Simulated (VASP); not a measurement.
## ZrO2: O into a neighbouring O vacancy

How hard is this move in ZrO2: O into a neighbouring O vacancy? Both ends are relaxed first, then a band of images between them. The start is a cell from a database of measured crystal structures.

Main program and level: VASP 6.6.1; PBEsol; plane waves and PAW (Zr_sv, O).

### Step 1. The host crystal

The structure is monoclinic, space group P2_1/c (No. 14). Conventional cell: a = 5.149 Å, b = 5.202 Å, c = 5.323 Å, α = 90.00°, β = 99.16°, γ = 90.00°. Nearest to Zr lie 7 O at 2.05 to 2.27 Å. Nearest to O lie 3 Zr at 2.05 to 2.16 Å. Nearest to O lie 4 Zr at 2.15 to 2.27 Å. Farther neighbours and most contacts between anions are not listed.

### Step 2. Relax the host

First cell and atoms are relaxed at a raised cutoff, so that later runs start from this functional's own cell.

Contents of INCAR:

```
SYSTEM = ZrO2
PREC = Normal
ENCUT = 520
EDIFF = 1E-05
NELM = 120
ISMEAR = 0
SIGMA = 0.1
LREAL = Auto
ALGO = Fast
GGA = PS
NBANDS = 60
LASPH = .TRUE.
LORBIT = 11
LWAVE = .FALSE.
LCHARG = .FALSE.
KPAR = 3
NCORE = 2
IBRION = 2
NSW = 40
ISIF = 3
EDIFFG = -0.03
POTIM = 0.4
```

Contents of POSCAR:

```
ZrO2
1.0
    5.1487000000      0.0000000000      0.0000000000
    0.0000000000      5.2023000000      0.0000000000
   -0.8477618041      0.0000000000      5.2551587544
Zr O
4 8
Direct
    0.2762000000      0.4603000000      0.7090000000
    0.7238000000      0.9603000000      0.7910000000
    0.7238000000      0.5397000000      0.2910000000
    0.2762000000      0.0397000000      0.2090000000
    0.0694000000      0.1685000000      0.8463000000
    0.9306000000      0.6685000000      0.6537000000
    0.9306000000      0.8315000000      0.1537000000
    0.0694000000      0.3315000000      0.3463000000
    0.4490000000      0.7441000000      0.9792000000
    0.5510000000      0.2441000000      0.5208000000
    0.5510000000      0.2559000000      0.0208000000
    0.4490000000      0.7559000000      0.4792000000
```

Contents of KPOINTS:

```
Automatic mesh
0
Gamma
3 3 3
0 0 0
```

PAW data sets: Zr_sv and O (PBE family, release 64).

Run with:

```bash
$ mpirun -np 6 vasp_std
```

The runs that follow: relax the start; relax the end; nudged elastic band.

Q: Predict the barrier.

The barrier is 0.93 eV forwards and 0.09 eV backwards. With an attempt frequency of 10¹³ per second, taken as a typical value, this barrier gives about 10^-3 hops a second at 300 K. No image climbs, so the saddle may lie somewhat above the highest image.

- barrier: 0.930 eV
- barrier in the reverse direction: 0.0897 eV
- barrier from a spline through the images: 0.931 eV
- reaction energy: 0.841 eV
- path length: 2.38 Å

The band met its force threshold after 13 steps. Cell and mesh are small and were not tested. The band started on a straight line, so other routes may lie lower.

Wall times in the study that this comes from, which may hold more runs than are used here (VASP, PBEsol), all on 6 MPI ranks of Intel Xeon 6975P-C (Granite Rapids), shared host:

| run | formula | atoms | charge | k-mesh | cutoff | runs | wall time |
| --- | --- | --- | --- | --- | --- | --- | --- |
| cell relaxation | ZrO2 | 12 | 0 | 3×3×3 | 520 eV | 1 | 32 s |
| relaxation of atoms | Zr16O31 | 47 | +2 | 2×2×2 | 400 eV | 2 | 23 to 25 min each |
| nudged elastic band | Zr16O31 | 47 | +2 | 2×2×2 | 400 eV | 1 | 28 min |

[Lines on the potential files, build, host, timing and source positions are cut from VASP's logs without a mark.]

[Logs are printed without paths, hosts, clocks, repeated set-up lines and the standing remarks that a program may print on its own settings, such as how far it seeks lower states.]

[Hosts, paths, dates, database ids (printed as entryN), source tags and the programs' standing remarks are cut or masked in the printed files.]

[Runs that stopped without an error message from VASP are left out.]
